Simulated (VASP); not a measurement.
# CaH3 (R-3m) in VASP: single point with PBE

Aim: the single point of CaH3 with PBE.

All numbers are computed with VASP 6.6.1; they aren't measurements. Logs are shortened: lines on timing, memory, paths and dates and some standing lists are left out, and cuts for length are marked.

## Step 1: The cell of the first run

The typed cell holds 8 atoms: a = 4.827 Å, b = 4.827 Å, c = 4.827 Å, α = 60.02°, β = 60.02°, γ = 60.02°.

## Step 2: Single point, PBE

Contents of INCAR:

```
PREC     = Accurate       # precision mode
ENCUT    = 520            # plane-wave cutoff, eV
EDIFF    = 1E-7           # SCF threshold, eV
ISMEAR   = 0              # smearing method
SIGMA    = 0.1            # smearing width, eV
LREAL    = F              # projectors in reciprocal space
LASPH    = T              # aspherical terms in the spheres
NELM     = 60             # most SCF steps
ALGO     = Normal         # electronic algorithm
ISIF     = 2              # what is computed and relaxed
LWAVE    = F              # write WAVECAR
LCHARG   = F              # write CHGCAR
GGA      = PE             # functional
NBANDS   = 23             # bands
```

Contents of KPOINTS:

```
Automatic mesh
0
Gamma
  6 6 6
```

Contents of POSCAR:

```
CaH3
1.0
    2.4139750449      1.3937091420      3.9402400439
   -2.4139750449      1.3937091420      3.9402400439
    0.0000000000     -2.7874182840      3.9402400439
Ca H
2 6
Direct
    0.2500000000      0.2500000000      0.2500000000
    0.7500000000      0.7500000000      0.7500000000
    0.7500045081      0.7499954919      0.2500000000
    0.2500000000      0.7500045081      0.7499954919
    0.7499954919      0.2500000000      0.7500045081
    0.7500000000      0.2499954919      0.2500045081
    0.2500045081      0.7500000000      0.2499954919
    0.2499954919      0.2500045081      0.7500000000
```

Potentials or basis: VASP PAW PBE potentials, release 64 (Ca_sv, H).

Command:

```bash
$ cat potpaw_PBE.64/Ca_sv/POTCAR potpaw_PBE.64/H/POTCAR > POTCAR
$ mpirun -np 1 vasp_std > vasp.out
```

OUTCAR:

```text
PREC = Accurate
   ENCUT = 520
   EDIFF = 1E-7
   ISMEAR = 0
   LREAL = F
   LASPH = T
   NELM = 60
   ISIF = 2
   GGA = PE

 ion  position               nearest neighbor table
   1  0.250  0.250  0.250-
   2  0.750  0.750  0.750-
   3  0.750  0.750  0.250-
   4  0.250  0.750  0.750-
   5  0.750  0.250  0.750-
   6  0.750  0.250  0.250-
   7  0.250  0.750  0.250-
   8  0.250  0.250  0.750-
[... 7 lines left out ...]
 A1 = (   2.4139750449,   1.3937091420,   3.9402400439)
 A2 = (  -2.4139750449,   1.3937091420,   3.9402400439)
 A3 = (   0.0000000000,  -2.7874182840,   3.9402400439)

Analysis of symmetry for initial positions (statically):
=====================================================================
 Subroutine PRICEL returns following result:

  LATTYP: Found a trigonal (rhomboedric) cell.
 ALAT       =     3.4133668995
 COS(alpha) =    -0.0002984656

  Lattice vectors:

 A1 = (   0.0000000000,   2.7874182840,   1.9701200219)
 A2 = (  -2.4139750449,  -1.3937091420,   1.9701200219)
 A3 = (   2.4139750449,  -1.3937091420,   1.9701200219)

   2 primitive cells build up your supercell.

 Routine SETGRP: Setting up the symmetry group for a
 trigonal (rhombohedral) supercell.

 Subroutine GETGRP returns: Found 12 space group operations
 (whereof 12 operations were pure point group operations)
 out of a pool of 12 trial point group operations.

The static configuration has the point symmetry D_3d.

Analysis of symmetry for dynamics (positions and initial velocities):
=====================================================================
 Subroutine PRICEL returns following result:

  LATTYP: Found a trigonal (rhomboedric) cell.
 ALAT       =     3.4133668995
 COS(alpha) =    -0.0002984656

  Lattice vectors:

 A1 = (   0.0000000000,   2.7874182840,   1.9701200219)
 A2 = (  -2.4139750449,  -1.3937091420,   1.9701200219)
 A3 = (   2.4139750449,  -1.3937091420,   1.9701200219)

   2 primitive cells build up your supercell.

 Routine SETGRP: Setting up the symmetry group for a
[... 106 lines left out ...]
   LSORBIT =      F    spin-orbit coupling
   LASPH  =      T    aspherical Exc in radial PAW
   ENCUT  =  520.0 eV  38.22 Ry    6.18 a.u.   8.97  8.97  8.97*2*pi/ulx,y,z
   NELM   =     60;   NELMIN=  2; NELMDL= -5     # of ELM steps
   EDIFF  = 0.1E-06   stopping-criterion for ELM
   LREAL  =      F    real-space projection
   EDIFFG = 0.1E-05   stopping-criterion for IOM
   NSW    =      0    number of steps for IOM
   IBRION =     -1    ionic relax: 0-MD 1-quasi-New 2-CG
   NFREE  =      0    steps in history (QN), initial steepest desc. (CG)
   ISIF   =      2    stress and relaxation
   ISYM   =      2    0-nonsym 1-usesym 2-fastsym
   POTIM  = 0.5000    time-step for ionic-motion
   TEBEG  =    0.0;   TEEND  =   0.0 temperature during run
   PSTRESS=    0.0 pullay stress
   NELECT =      26.0000    total number of electrons
   NUPDOWN=      -1.0000    fix difference up-down
   EMIN   =  10.00;   EMAX   =-10.00  energy-range for DOS
   EFERMI =   0.00;   METHOD = LEGACY
   ISMEAR =     0;   SIGMA  =   0.10  broadening in eV -4-tet -1-fermi 0-gaus
   EFERMI_NEDOS =   21; number of points for ismear=-14 and -15
   IALGO  =     38    algorithm
   IMIX   =      4    mixing-type and parameters
     AMIX     =   0.40;   BMIX     =  1.00
     AMIX_MAG =   1.60;   BMIX_MAG =  1.00
  volume/ion in A,a.u.               =       9.94        67.09
  Fermi-wavevector in a.u.,A,eV,Ry     =   1.127733  2.131107 17.303644  1.271782
  Thomas-Fermi vector in A             =   2.264420
   LORBIT       =      0    0 simple, 1 ext, 2 COOP (PROOUT), +10 PAW based schemes
   GGA     = PE    functional components
   LHFCALC =     F    Hartree Fock is set to
   AEXX    =    0.0000 exact exchange contribution
   IVDW    =     0    specifies the selected vdW correction
   LEPSILON=     F    determine dielectric tensor
   LRPA    =     F    only Hartree local field effects (RPA)
 non-spin polarized calculation
 Gauss-broadening in eV      SIGMA  =   0.10
  energy-cutoff  :      520.00
  volume of cell :       79.54
 maximum number of plane-waves:      2164
   NGX = 17   NGY = 17   NGZ = 17

 number of electron      26.0000005 magnetization

 Free energy of the ion-electron system (eV)
  ---------------------------------------------------
  ext. energy  EPLUGINS =         0.00000000
  ---------------------------------------------------
  free energy    TOTEN  =       -23.04159545 eV

  energy without entropy =      -23.03186592  energy(sigma->0) =      -23.03673069

 E-fermi :   0.5875     XC(G=0):  -9.2505

 val. band max:        0.5188923353   @ k =   0.3333   0.0000  -0.0000
 cond. band min:       0.6803037161   @ k =   0.1667   0.0000  -0.0000
 fundamental gap:      0.1614113809
 Fermi energy:         0.5874918392

 k-point     1 :       0.0000    0.0000    0.0000
  band No.  band energies     occupation
      1     -38.4970      2.00000
      2     -38.4135      2.00000
      3     -19.6154      2.00000
      4     -19.6154      2.00000
      5     -19.6151      2.00000
      6     -19.3924      2.00000
[... 613 lines left out ...]
     22       8.2112      0.00000
     23       8.3977      0.00000

 [... further k-points ...]

------------------------ aborting loop because EDIFF is reached ----------------------------------------

  FORCE on cell =-STRESS in cart. coord.  units (eV):
  Direction    XX          YY          ZZ          XY          YZ          ZX
  --------------------------------------------------------------------------------------
  -------------------------------------------------------------------------------------
  Total       -0.0298703     -0.0298703     -0.0182793      0.0000000     -0.0000000      0.0000000
  in kB       -0.6016886     -0.6016886     -0.3682068      0.0000000     -0.0000000      0.0000000
  external PRESSURE =      -0.5238613 kB  Pullay stress =       0.0000000 kB

 VOLUME and BASIS-vectors are now :
 -----------------------------------------------------------------------------
  energy-cutoff  :      520.00
  volume of cell :       79.54
      direct lattice vectors                 reciprocal lattice vectors
     2.413975045  1.393709142  3.940240044     0.207127245  0.119584971  0.084597215
    -2.413975045  1.393709142  3.940240044    -0.207127245  0.119584971  0.084597215
     0.000000000 -2.787418284  3.940240044     0.000000000 -0.239169941  0.084597215

 POSITION                                       TOTAL-FORCE (eV/Angst)
 -----------------------------------------------------------------------------------
      0.00000      0.00000      2.95518         0.000000      0.000000      0.000000
      0.00000      0.00000      8.86554         0.000000      0.000000      0.000000
      0.00002      1.39371      6.89542        -0.000000      0.000000     -0.000000
     -1.20700     -0.69684      6.89542         0.000000     -0.000000      0.000000
      1.20698     -0.69687      6.89542         0.000000      0.000000      0.000000
      1.20700      0.69684      4.92530         0.000000     -0.000000      0.000000
     -1.20698      0.69687      4.92530         0.000000     -0.000000      0.000000
     -0.00002     -1.39371      4.92530        -0.000000      0.000000     -0.000000
 -----------------------------------------------------------------------------------
    total drift:                               -0.000000     -0.000000      0.000000

  FREE ENERGIE OF THE ION-ELECTRON SYSTEM (eV)
  ---------------------------------------------------
  free  energy   TOTEN  =       -23.0415954543 eV

  energy  without entropy=      -23.0318659222  energy(sigma->0) =      -23.03673069
```

OSZICAR:

```text
N       E                     dE             d eps       ncg     rms          rms(c)
DAV:   1     0.200934311889E+03    0.20093E+03   -0.12608E+04  1472   0.106E+03
DAV:   2    -0.113267083564E+02   -0.21226E+03   -0.20807E+03  1652   0.310E+02
DAV:   3    -0.228640908589E+02   -0.11537E+02   -0.11473E+02  2607   0.605E+01
DAV:   4    -0.233861273861E+02   -0.52204E+00   -0.52120E+00  2096   0.106E+01
DAV:   5    -0.234009281053E+02   -0.14801E-01   -0.14800E-01  2277   0.127E+00    0.615E+00
DAV:   6    -0.231397742418E+02    0.26115E+00   -0.15714E-01  1864   0.220E+00    0.348E+00
DAV:   7    -0.230385384504E+02    0.10124E+00   -0.28829E-01  1983   0.284E+00    0.283E-01
DAV:   8    -0.230412686215E+02   -0.27302E-02   -0.30072E-02  2259   0.941E-01    0.947E-02
DAV:   9    -0.230414497563E+02   -0.18113E-03   -0.96079E-04  2207   0.198E-01    0.772E-02
DAV:  10    -0.230416026930E+02   -0.15294E-03   -0.25837E-04  1881   0.103E-01    0.173E-02
DAV:  11    -0.230415962332E+02    0.64598E-05   -0.36567E-05  2036   0.381E-02    0.463E-03
DAV:  12    -0.230415956313E+02    0.60186E-06   -0.15601E-06  2052   0.105E-02    0.174E-03
DAV:  13    -0.230415951754E+02    0.45595E-06   -0.21205E-07  1739   0.283E-03    0.126E-03
DAV:  14    -0.230415953968E+02   -0.22138E-06   -0.58458E-08  1227   0.184E-03    0.245E-04
DAV:  15    -0.230415954543E+02   -0.57529E-07   -0.12058E-08  1184   0.674E-04
   1 F= -.23041595E+02 E0= -.23036731E+02  d E =-.972953E-02
```

Run time: 2.1 min. Hardware: 1 thread of AMD EPYC 7R43 (Zen 3), shared host; peak memory 0.18 GiB.

What came out:

| Item | Value |
| --- | --- |
| Free energy | -23.0416 eV |
| Pressure | -0.1 GPa |
| Band gap on the k mesh | zero (band 13 reaches 0.73 eV, above the bottom of band 14 at 0.10 eV) |

Levels at points of the mesh, in eV from the Fermi level:
| k point | band 11 | band 12 | band 13 | band 14 | band 15 | band 16 |
| --- | --- | --- | --- | --- | --- | --- |
| (0.00, 0.00, 0.00) | -1.75 | -1.75 | 0.12 | 0.12 | 6.35 | 7.10 |
| (0.50, 0.00, 0.00) | -0.49 | -0.49 | -0.48 | -0.48 | 4.75 | 4.75 |
| (0.50, 0.50, 0.00) | -2.53 | -1.10 | -1.10 | 2.01 | 2.94 | 3.73 |
| (0.50, 0.50, 0.50) | -0.49 | -0.49 | -0.49 | -0.49 | 4.75 | 4.75 |
